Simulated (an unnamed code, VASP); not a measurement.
# AlRu: VASP beside the unnamed code, part 2 of 2

Wanted: the spread between two codes on one cell, functional and k mesh. The cell is taken from a series of runs on this material, whose earlier steps may have relaxed, scaled, displaced or heated it; both programs get it as it stands.

VASP 6.6.1 and the unnamed code.

So far: Starting point; VASP: zone-centre phonons, PBEsol.

**3. The unnamed code: zone-centre phonons, PBEsol**

Level of this step: the unnamed code beside VASP: Kohn-Sham DFT, plane waves, PBEsol (unnamed code).

The unnamed code runs on its PAW soft_1 files.

The same cell, functional, mesh and smearing now go to the unnamed code, which takes its cutoff from its data sets.

Contents of input.yaml:

```yaml
crystal:
  lattice:
    - [2.9628643421, -0.0166179584, 0.0]
    - [-0.0166179584, 2.9628643421, 0.0]
    - [0.0, 0.0, 2.989030271]
  atoms:
    - { symbol: Al, position: [0.0, 0.0, 0.0] }
    - { symbol: Ru, position: [0.5, 0.5, 0.5] }
kpoints:
  mp_grid: { grid: [16, 16, 16] }
hamiltonian:
  xc: pbesol
  pseudopotentials: { kind: paw, paw: { folder: soft_1 }, xc_functional: pbe }
scf:
  occupations: { method: methfessel_paxton, width: 0.2 }
output:
  eigenvalues: true
phonons:
  method: dfpt
```

Run with:

```console
$ dft run input.yaml --threads 4 --pin off --max-ram 10240MiB --backend cpu --events-out ev --progress --plain --runs-dir out
```

Numbers of over 12 decimals in the logs are rounded to 6 here.

The program printed:

```text
zone centre: on kpoints.mp_grid the ground state, and the responses unless they are solved on pairs of k-points, stand on 1170 of the mesh's 4096 k-points, reduced under 4 symmetry operations, with k and −k counted as one. Each operation leaves every solved displacement unchanged or reverses it
Engine: dft, x86_64-unknown-linux-gnu
Pseudopotentials: kind: paw
Pseudopotential: Al, paw, valence charge 3, recommended cutoff 420 eV (normal), soft_1/Al.paw
Pseudopotential: Ru, paw, valence charge 16, recommended cutoff 420 eV (normal), soft_1/Ru.paw
Functional definition: PBEsol
  exchange = pbesol_x
  correlation = pbesol_c
Crystal: 2 atoms, lattice volume = 26.239 Å³
Basis set: ecut = 420 eV, 485 PW (Γ), exchange–correlation on 40×40×40 points (8 copies of the dense FFT grid, shifted against one another)
Bands: 14, of which v1, the nominal top of the filled ones, is band 10 counted from 1 (9 counted from 0)
Symmetry: 8 space group operations
k-points: 1170 of 4096 (irreducible under 4 space group operations)
Non-local potential: Al, projectors of the file, l = 0: 2, l = 1: 2, l = 2: 1
Non-local potential: Ru, projectors of the file, l = 0: 3, l = 1: 2, l = 2: 2, l = 3: 1
PAW form: soft (Blöchl's): semilocal exchange-correlation on the pseudo side does not see the compensation charge
PAW frozen core: Al, regenerated for the run's functional, and the local potential with it (the file was generated under x = pbe(κ = 0.804, μ = 0.219515), c = pbe(β = 0.066725))
PAW frozen core: Ru, regenerated for the run's functional, and the local potential with it (the file was generated under x = pbe(κ = 0.804, μ = 0.219515), c = pbe(β = 0.066725))
PAW one-centre angular grid: Al, 110 points (default); XC on 64 Gauss nodes
PAW one-centre angular grid: Ru, 590 points (default); XC on 64 Gauss nodes
Initial density: superposition of atomic densities (chi_scale 0.1, normalization cell, long waves kept (reshape's long-wave potential 0.00 eV rms))
Initial wavefunctions: pseudopotential atomic-orbital guess
Functional: x = pbesol(κ = 0.804, μ = 0.123457), c = pbesol(β = 0.046)
SCF iter   1: F=—  HF=-6343.378363 eV  |F-HF|=—  |Δ(HF+E_count)|=         —  Δρ=1.17e-1  dr2=4.23e0  ethr=3.10e-3  ⟨swp⟩=4.9  Hψ=78289  notcnv=0
preconditioner: auto → none  [metal: Δε(μ)=0.006 eV  Ē_g=8.930 eV  σ=0.200 eV  W_gap=0.03  n_scr=6 (ndim 8)  ℏωp=24.0 eV  f_vac=0.000  D(μ)=1.39/eV (n_scr^D=18)  sad-step TF]
SCF iter   2: F=—  HF=-6342.715394 eV  |F-HF|=—  |Δ(HF+E_count)|=   6.63e-1  S|Δr|=    0.00e0  Δρ=6.95e-2  dr2=1.57e0  ethr=3.10e-3  ⟨swp⟩=3.0  Hψ=37735  notcnv=0  defer=77
SCF iter   3: F=—  HF=-6342.347510 eV  |F-HF|=—  |Δ(HF+E_count)|=   3.68e-1  S|Δr|=    0.00e0  Δρ=3.82e-3  dr2=3.54e-3  ethr=3.10e-3  ⟨swp⟩=2.2  Hψ=27696  notcnv=0  defer=77
SCF iter   4: F=—  HF=-6342.347016 eV  |F-HF|=—  |Δ(HF+E_count)|=   4.94e-4  S|Δr|=    0.00e0  Δρ=4.66e-4  dr2=1.15e-5  ethr=1.86e-5  ⟨swp⟩=1.7  Hψ=28154  notcnv=0  defer=77
SCF iter   5: F=—  HF=-6342.347027 eV  |F-HF|=—  |Δ(HF+E_count)|=   1.18e-5  S|Δr|=    0.00e0  Δρ=1.28e-4  dr2=3.24e-6  ethr=6.07e-8  ⟨swp⟩=2.0  Hψ=27463  notcnv=0  defer=77
SCF iter   6: F=—  HF=-6342.347026 eV  |F-HF|=—  |Δ(HF+E_count)|=   1.11e-6  S|Δr|=    0.00e0  Δρ=2.25e-5  dr2=9.32e-8  ethr=1.70e-8  ⟨swp⟩=2.7  Hψ=26566  notcnv=0  defer=77
SCF iter   7: F=—  HF=-6342.347025 eV  |F-HF|=—  |Δ(HF+E_count)|=   1.70e-6  S|Δr|=    0.00e0  Δρ=4.98e-6  dr2=5.41e-9  ethr=4.91e-10  ⟨swp⟩=2.8  Hψ=28394  notcnv=0  defer=77
SCF iter   8: F=—  HF=-6342.347025 eV  |F-HF|=—  |Δ(HF+E_count)|=   1.73e-9  S|Δr|=    0.00e0  Δρ=4.20e-7  dr2=2.00e-11  ethr=2.85e-11  ⟨swp⟩=2.6  Hψ=25123  notcnv=0  defer=77
SCF iter   9: F=-6342.347025 eV  HF=-6342.347025 eV  |F-HF|=9.09e-13  |Δ(HF+E_count)|=  8.19e-12  S|Δr|=    0.00e0  Δρ=7.62e-8  dr2=1.06e-12  ethr=1.00e-12  ⟨swp⟩=5.4  Hψ=62124  notcnv=0
the search or the solves at the SCF's close seem to have found levels that the self-consistency loop had missed (the run counts 1). By its estimate they hold under 1e-12 electrons; where the run keeps them, the occupations were computed again with them
SCF 1 converged in 9 iterations: F = -6342.347025 eV  dr2 = 1.06e-12
  greatest PAW one-centre occupation: 1.000 electrons in one spin orbital (limit 2), on the Ru atom at site 1 (counted from 0), in its partial waves of l = 0
DFPT response loops at Γ: preconditioner auto → Kerker (q_TF=auto, 2.585 Å⁻¹) (partly filled bands, converged f_vac=0.000); β = 1.00, the filter's whole step (`scf.mixing.beta` (0.50) is not read by the response loops under this deck's `scf.mixing.preconditioner`; to damp them name `kerker` or `kerker_dos`, under which they read `scf.mixing.beta`, and type it under 1.00, their step now; both keys bind the ground state too); Broyden in place of MSR1
SCF converged after 9 iterations
Stability not checked: this state was not tested for a lower state beside it, because cold or Methfessel-Paxton smearing, or corrected tetrahedra, fill the levels in a way that the test cannot read (fill_not_monotonic; see scf.lower_state_search)
Free energy (F): -6342.347025 eV
Harris-Foulkes:  -6342.347025 eV  (|F-HF|=9.09e-13)
Internal energy: -6342.345747 eV  (E = F + TS)
E sigma→0 (E₀):  -6342.346705 eV
Entropy (-TS):   -0.001277 eV (-0.639 meV/atom)
Fermi energy:    16.290050 eV
--- Per-component energies (eV) ---
  E_band       = -117.099031
  E_kinetic    = 489.000110
  E_local      = -1793.246936  (includes V_loc(G=0)·N_el)
  E_nonlocal   = 427.552463
  E_hartree    = 649.611924
  E_xc         = -208.606748
  E_vxc        = -246.595690  (∫ρ·V_xc dr)
  E_paw        = -3898.666156  (= ΣΔE_a)
  E_vpaw       = -293.033445  (= ΣTr[D̂ρ^β])
  E_aug_tail   = 0.000654  (compensation charges beyond the density's cutoff)
  E_ewald      = -2008.263493
  E_core_change = 0.272436  (= ΣΔE_core)
  E_smearing   = -0.001277  (= −TS)
  E_closure    = 0.000000  (closes the sum)
  Σ components = -6342.347025   (vs F -6342.347025, Δ=0.00e0)
--- Band table (eV; the first three rows and the last of 1170) ---
  k-point 0: bands = [... 6 lower, 12.5740, 16.4262, 16.4808, 16.5090, 22.2585, 22.5229, 22.5388, 27.3294]
  k-point 1: bands = [... 6 lower, 12.6004, 16.3305, 16.3869, 16.5182, 21.8941, 22.6773, 22.6888, 27.1480]
  k-point 2: bands = [... 6 lower, 12.6771, 16.0776, 16.1385, 16.5447, 21.0642, 23.1062, 23.1068, 26.6643]
  k-point 1169: bands = [... 6 lower, 11.5577, 17.9168, 17.9833, 18.9962, 20.3447, 20.3872, 20.5328, 24.9226]
--- Phonons (Γ-DFPT): 4 representative perturbations + reference, on 1170 of 4096 k-points (Σ response iterations 12) ---
  k mesh reduced under 4 symmetry operations, with k and −k counted as one. Each operation leaves every solved displacement unchanged or reverses it
  ASR residual: 6.701e-5 → 0.000e0 eV/Å²; symmetrization residual: 7.014e-7 eV/Å²
  ASR residual per site (eV/Å²): 1.16e-5 6.70e-5
  Γ frequencies (cm⁻¹): 0.00 0.00 0.00 315.79 325.75 331.29
  non-analytic LO–TO correction: not included (Born effective charges unavailable; polar crystals: no LO–TO splitting at Γ)
```

Run time: 28 s. Hardware: 4 threads of Intel Xeon Platinum 8488C (Sapphire Rapids), shared host; peak memory 1.4 GiB.

Reading the cycles: dr2 is the Hartree energy of the density residual (eV), the measure of convergence; HF is the Harris–Foulkes estimate of the energy, which meets the free energy F at convergence.

**4. Side by side**

Known differences besides the potentials themselves: the data sets hold 19 valence electrons in the unnamed code (on its PAW soft_1 files) and 17 in VASP; the cutoff is 420 eV in the unnamed code and 500 eV in VASP; the unnamed code makes its cores anew for this functional, VASP keeps those of its PBE data sets. Total energies have different zeros and are not compared.

Compared:

| quantity | unnamed code | VASP | difference |
| --- | --- | --- | --- |
| optical mode 1 (cm⁻¹) | 315.8 | 317.4 | -0.50 % |
| optical mode 2 (cm⁻¹) | 325.8 | 327.4 | -0.52 % |
| optical mode 3 (cm⁻¹) | 331.3 | 333.0 | -0.51 % |

Modes are paired by rising frequency, not by their patterns, so a pair may set unlike modes beside each other; they are those without the splitting of longitudinal modes.

**5. Outcome**

```json
{"r.m.s. difference of the optical zone-centre modes, each program's sorted by frequency (zone-centre phonons, PBEsol)": "1.7 cm⁻¹", "difference in optical mode 2 (zone-centre phonons, PBEsol)": "-0.5 %"}
```

**Reading.** The r.m.s. difference of the optical zone-centre modes, each program's sorted by frequency is 1.7 cm⁻¹ (zone-centre phonons, PBEsol). The data sets hold unlike numbers of valence electrons (19 in the unnamed code and 17 in VASP), so part of the differences may come from the potentials. Among the rows given in per cent, the largest difference of the zone-centre phonons, PBEsol pair is in optical mode 2, -0.5 %. Such differences can come from data sets, numerical settings and the points named under the comparisons, not from the functional's error against experiment.

[Lines on the potential files, build, host, timing and source positions are cut from VASP's logs without a mark.]

[Logs are printed without paths, hosts, clocks, repeated set-up lines and the standing remarks that a program may print on its own settings, such as how far it seeks lower states.]

[Hosts, paths, dates, database ids (printed as entryN), source tags and the programs' standing remarks are cut or masked in the printed files.]

[VASP runs that did not converge can be left out without a line of their own.]
